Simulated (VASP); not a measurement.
# Si31Te (a cell with a defect) in VASP: settings compared, part 2 of 2

VASP 6.6.1. Earlier steps stand in the parts before.

**3. Single point, LDA**

INCAR reads:

```
SYSTEM = Si31Te
ALGO     = Normal         ! electronic algorithm
EDIFF    = 1E-6           ! SCF threshold, eV
ENCUT    = 400            ! plane-wave cutoff, eV
GGA      = CA             ! functional
GGA_COMPAT= .FALSE.      
ISIF     = 2              ! what is computed and relaxed
ISMEAR   = -1             ! smearing method
LASPH    = .TRUE.         ! aspherical terms in the spheres
LCHARG   = .FALSE.        ! write CHGCAR
LREAL    = Auto         
LWAVE    = .FALSE.        ! write WAVECAR
NBANDS   = 87             ! bands
NELM     = 120            ! most SCF steps
PREC     = Accurate       ! precision mode
SIGMA    = 0.01           ! smearing width, eV
```

KPOINTS reads:

```
Automatic mesh
0
Gamma
  1 1 1
  0.25 0.25 0.25
```

POSCAR reads:

```
Si31Te
1.0
   -5.4697269702      5.4697269702      5.4697269702
    5.4697269702     -5.4697269702      5.4697269702
    5.4697269702      5.4697269702     -5.4697269702
Si Te
31 1
Direct
    0.0016838063      0.0015941244      0.2535417668
    0.0016824312      0.2536799106      0.0014512317
    0.0000752418      0.5007921662      0.7527781284
    0.0000114646      0.7528771527      0.5006135634
    0.2537493874      0.0016041515      0.0014243370
    0.2487494365      0.2486623817      0.7476465223
    0.2167147826      0.5008173099      0.5006398219
    0.2487549659      0.7478250478      0.2485298893
    0.5008657764     -0.0000171770      0.7527708387
    0.5009012279      0.2167133419      0.5006361277
    0.5009085938      0.5008082263      0.2164293740
    0.5008464762      0.7528908547     -0.0002223853
    0.7529671390     -0.0000488706      0.5006060203
    0.7479074571      0.2486540783      0.2485149887
    0.7529945413      0.5007925551     -0.0001901228
    0.7847285440      0.7846416660      0.7844773437
    0.0008301666      0.0007500708      0.5005852320
   -0.0058268865      0.2465848955      0.2464482336
    0.0008528352      0.5007455457      0.0006298367
    0.0074861462      0.7532196217      0.7530770635
    0.2466731675     -0.0059129578      0.2464283456
    0.2466767281      0.2466048451     -0.0060863809
    0.2483817837      0.5007833296      0.7548133735
    0.2483739432      0.7550229731      0.5006668414
    0.5008059851      0.0007657366      0.0006151621
    0.5008952301      0.2483257361      0.7548304445
    0.5008694731      0.7549838234      0.2481180376
    0.7533127225      0.0074215870      0.7530793432
    0.7551051419      0.2483220711      0.5006627968
    0.7550753039      0.5007658174      0.2481323277
    0.7533130920      0.7532386762      0.0072521258
    0.5007280117      0.5006641622      0.5004475416
```

Potentials or basis: VASP PAW LDA potentials, release 64 (Si, Te).

The run is started by

```
$ cat potpaw_LDA.64/Si/POTCAR potpaw_LDA.64/Te/POTCAR > POTCAR
$ mpirun -np 1 vasp_std > vasp.out
```

OUTCAR:

```text
SYSTEM = Si31Te
   EDIFF = 1E-6
   ENCUT = 400
   GGA = CA
   ISIF = 2
   ISMEAR = -1
   LASPH = .TRUE.
   LREAL = Auto
   NELM = 120
   PREC = Accurate

 ion  position               nearest neighbor table
   1  0.002  0.002  0.254-  17 2.35  31 2.35  18 2.37  21 2.37
   2  0.002  0.254  0.001-  19 2.35  28 2.35  18 2.37  22 2.37
   3  0.000  0.501  0.753-  19 2.35  23 2.35  29 2.37  20 2.37
   4  0.000  0.753  0.501-  17 2.35  24 2.35  30 2.37  20 2.37
   5  0.254  0.002  0.001-  25 2.35  20 2.35  22 2.37  21 2.37
   6  0.249  0.249  0.748-  17 2.35  22 2.35  23 2.37  26 2.37
[... 24 lines left out ...]
  31  0.753  0.753  0.007-  16 2.33   1 2.35  15 2.37  12 2.37
[... 315 lines left out ...]
  Total       -4.3300113     -4.3302029     -4.3312659     -0.0142796     -0.0120854     -0.0198635
  in kB      -10.5984579    -10.5989267    -10.6015286     -0.0349519     -0.0295811     -0.0486193
  external PRESSURE =     -10.5996377 kB  Pullay stress =       0.0000000 kB

 VOLUME and BASIS-vectors are now :
 -----------------------------------------------------------------------------
  energy-cutoff  :      400.00
  volume of cell :      654.57
      direct lattice vectors                 reciprocal lattice vectors
    -5.469726970  5.469726970  5.469726970     0.000000000  0.091412241  0.091412241
     5.469726970 -5.469726970  5.469726970     0.091412241  0.000000000  0.091412241
     5.469726970  5.469726970 -5.469726970     0.091412241  0.091412241  0.000000000

 POSITION                                       TOTAL-FORCE (eV/Angst)
 -----------------------------------------------------------------------------------
      1.38631      1.38729     -1.36887        -0.004640     -0.004692     -0.011667
      1.38630     -1.37042      1.38882        -0.004256     -0.011464     -0.003857
      6.85628      1.37871     -1.37788        -0.003934      0.009909      0.003725
      6.85619     -1.37975      1.37988        -0.003536      0.004456      0.011021
     -1.37137      1.38696      1.38892        -0.011192     -0.003810     -0.004669
      4.08895      4.08990     -1.36872         0.003148      0.003090     -0.011522
[... 24 lines left out ...]
      0.03926      0.04007      8.20076        -0.002148     -0.001526      0.021666
      2.73696      2.73766      2.74003        -0.001306     -0.002842     -0.005868
 -----------------------------------------------------------------------------------
    total drift:                                0.001338      0.001486     -0.001251

  FREE ENERGIE OF THE ION-ELECTRON SYSTEM (eV)
  ---------------------------------------------------
  free  energy   TOTEN  =      -183.9348870069 eV

  energy  without entropy=     -183.9348870068  energy(sigma->0) =     -183.93488701
```

OSZICAR:

```text
N       E                     dE             d eps       ncg     rms          rms(c)
DAV:   1     0.277171786375E+03    0.27717E+03   -0.42642E+04   174   0.101E+03
DAV:   2    -0.159247346542E+03   -0.43642E+03   -0.41359E+03   213   0.164E+02
DAV:   3    -0.188074149640E+03   -0.28827E+02   -0.27947E+02   212   0.389E+01
DAV:   4    -0.188844943796E+03   -0.77079E+00   -0.76607E+00   212   0.777E+00
DAV:   5    -0.188869416724E+03   -0.24473E-01   -0.24410E-01   204   0.117E+00    0.230E+01
DAV:   6    -0.185279968475E+03    0.35894E+01   -0.29231E+00   220   0.407E+00    0.139E+01
DAV:   7    -0.183937140137E+03    0.13428E+01   -0.42913E+00   188   0.449E+00    0.474E+00
DAV:   8    -0.183955296705E+03   -0.18157E-01   -0.37648E-01   197   0.157E+00    0.482E+00
DAV:   9    -0.183942144974E+03    0.13152E-01   -0.29777E-02   196   0.400E-01    0.196E+00
DAV:  10    -0.183934694948E+03    0.74500E-02   -0.35691E-02   196   0.433E-01    0.723E-01
DAV:  11    -0.183935380088E+03   -0.68514E-03   -0.92970E-03   196   0.212E-01    0.126E+00
DAV:  12    -0.183935266558E+03    0.11353E-03   -0.22715E-04   212   0.387E-02    0.113E+00
DAV:  13    -0.183935441401E+03   -0.17484E-03   -0.49225E-05   196   0.156E-02    0.125E+00
DAV:  14    -0.183935276854E+03    0.16455E-03   -0.23958E-04   188   0.353E-02    0.621E-01
DAV:  15    -0.183934874291E+03    0.40256E-03   -0.12745E-03   196   0.687E-02    0.368E-01
DAV:  16    -0.183934886477E+03   -0.12186E-04   -0.29929E-04   188   0.346E-02    0.415E-01
DAV:  17    -0.183934887007E+03   -0.52989E-06   -0.87414E-06   228   0.715E-03
   1 F= -.18393489E+03 E0= -.18393489E+03  d E =-.746168E-10
```

stdout:

```text
POSCAR found type information on POSCAR SiTe
 POSCAR found :  2 types and      32 ions
 scaLAPACK will be used
 LDA part: xc-table for (Slater(with rela. corr.)+CA(PZ))
 , standard interpolation
 POSCAR, INCAR and KPOINTS ok, starting setup
 FFT: planning ... GRIDC
 FFT: planning ... GRID_SOFT
 FFT: planning ... GRID
 WAVECAR not read
 entering main loop
```

Run time: 2.6 min. Hardware: 1 thread of Intel Xeon 8481C, shared host; peak memory 0.42 GiB.

What came out:

| Item | Value |
| --- | --- |
| Free energy | -183.9349 eV |
| Pressure | -1.1 GPa |
| Largest force | 0.022 eV/Å |

Forces on the atoms (eV/Å):
```
Si  -0.005 -0.005 -0.012
Si  -0.004 -0.011 -0.004
Si  -0.004  0.010  0.004
Si  -0.004  0.004  0.011
Si  -0.011 -0.004 -0.005
Si   0.003  0.003 -0.012
Si  -0.002  0.002  0.002
Si   0.003 -0.011  0.004
Si   0.010 -0.004  0.005
Si   0.001 -0.001  0.001
Si   0.002  0.002 -0.003
Si   0.011  0.005 -0.004
Si   0.005 -0.004  0.010
Si  -0.011  0.003  0.003
Si   0.004  0.010 -0.004
Si   0.000 -0.001 -0.002
Si   0.001  0.001  0.003
Si   0.021  0.002  0.002
Si   0.001  0.001  0.003
Si   0.021 -0.002 -0.001
Si   0.002  0.022  0.003
Si   0.002  0.002  0.020
Si  -0.002 -0.021  0.002
Si  -0.003  0.002 -0.020
Si   0.001  0.002  0.003
Si  -0.021 -0.002  0.002
Si  -0.020  0.002 -0.002
Si  -0.003  0.021 -0.002
Si   0.002 -0.003 -0.021
Si   0.001 -0.021 -0.001
Si  -0.002 -0.002  0.022
Te  -0.001 -0.003 -0.006
```

Caveat: the k points lie up to 0.81 Å⁻¹ apart, too coarse for converged energies, forces and pressures.
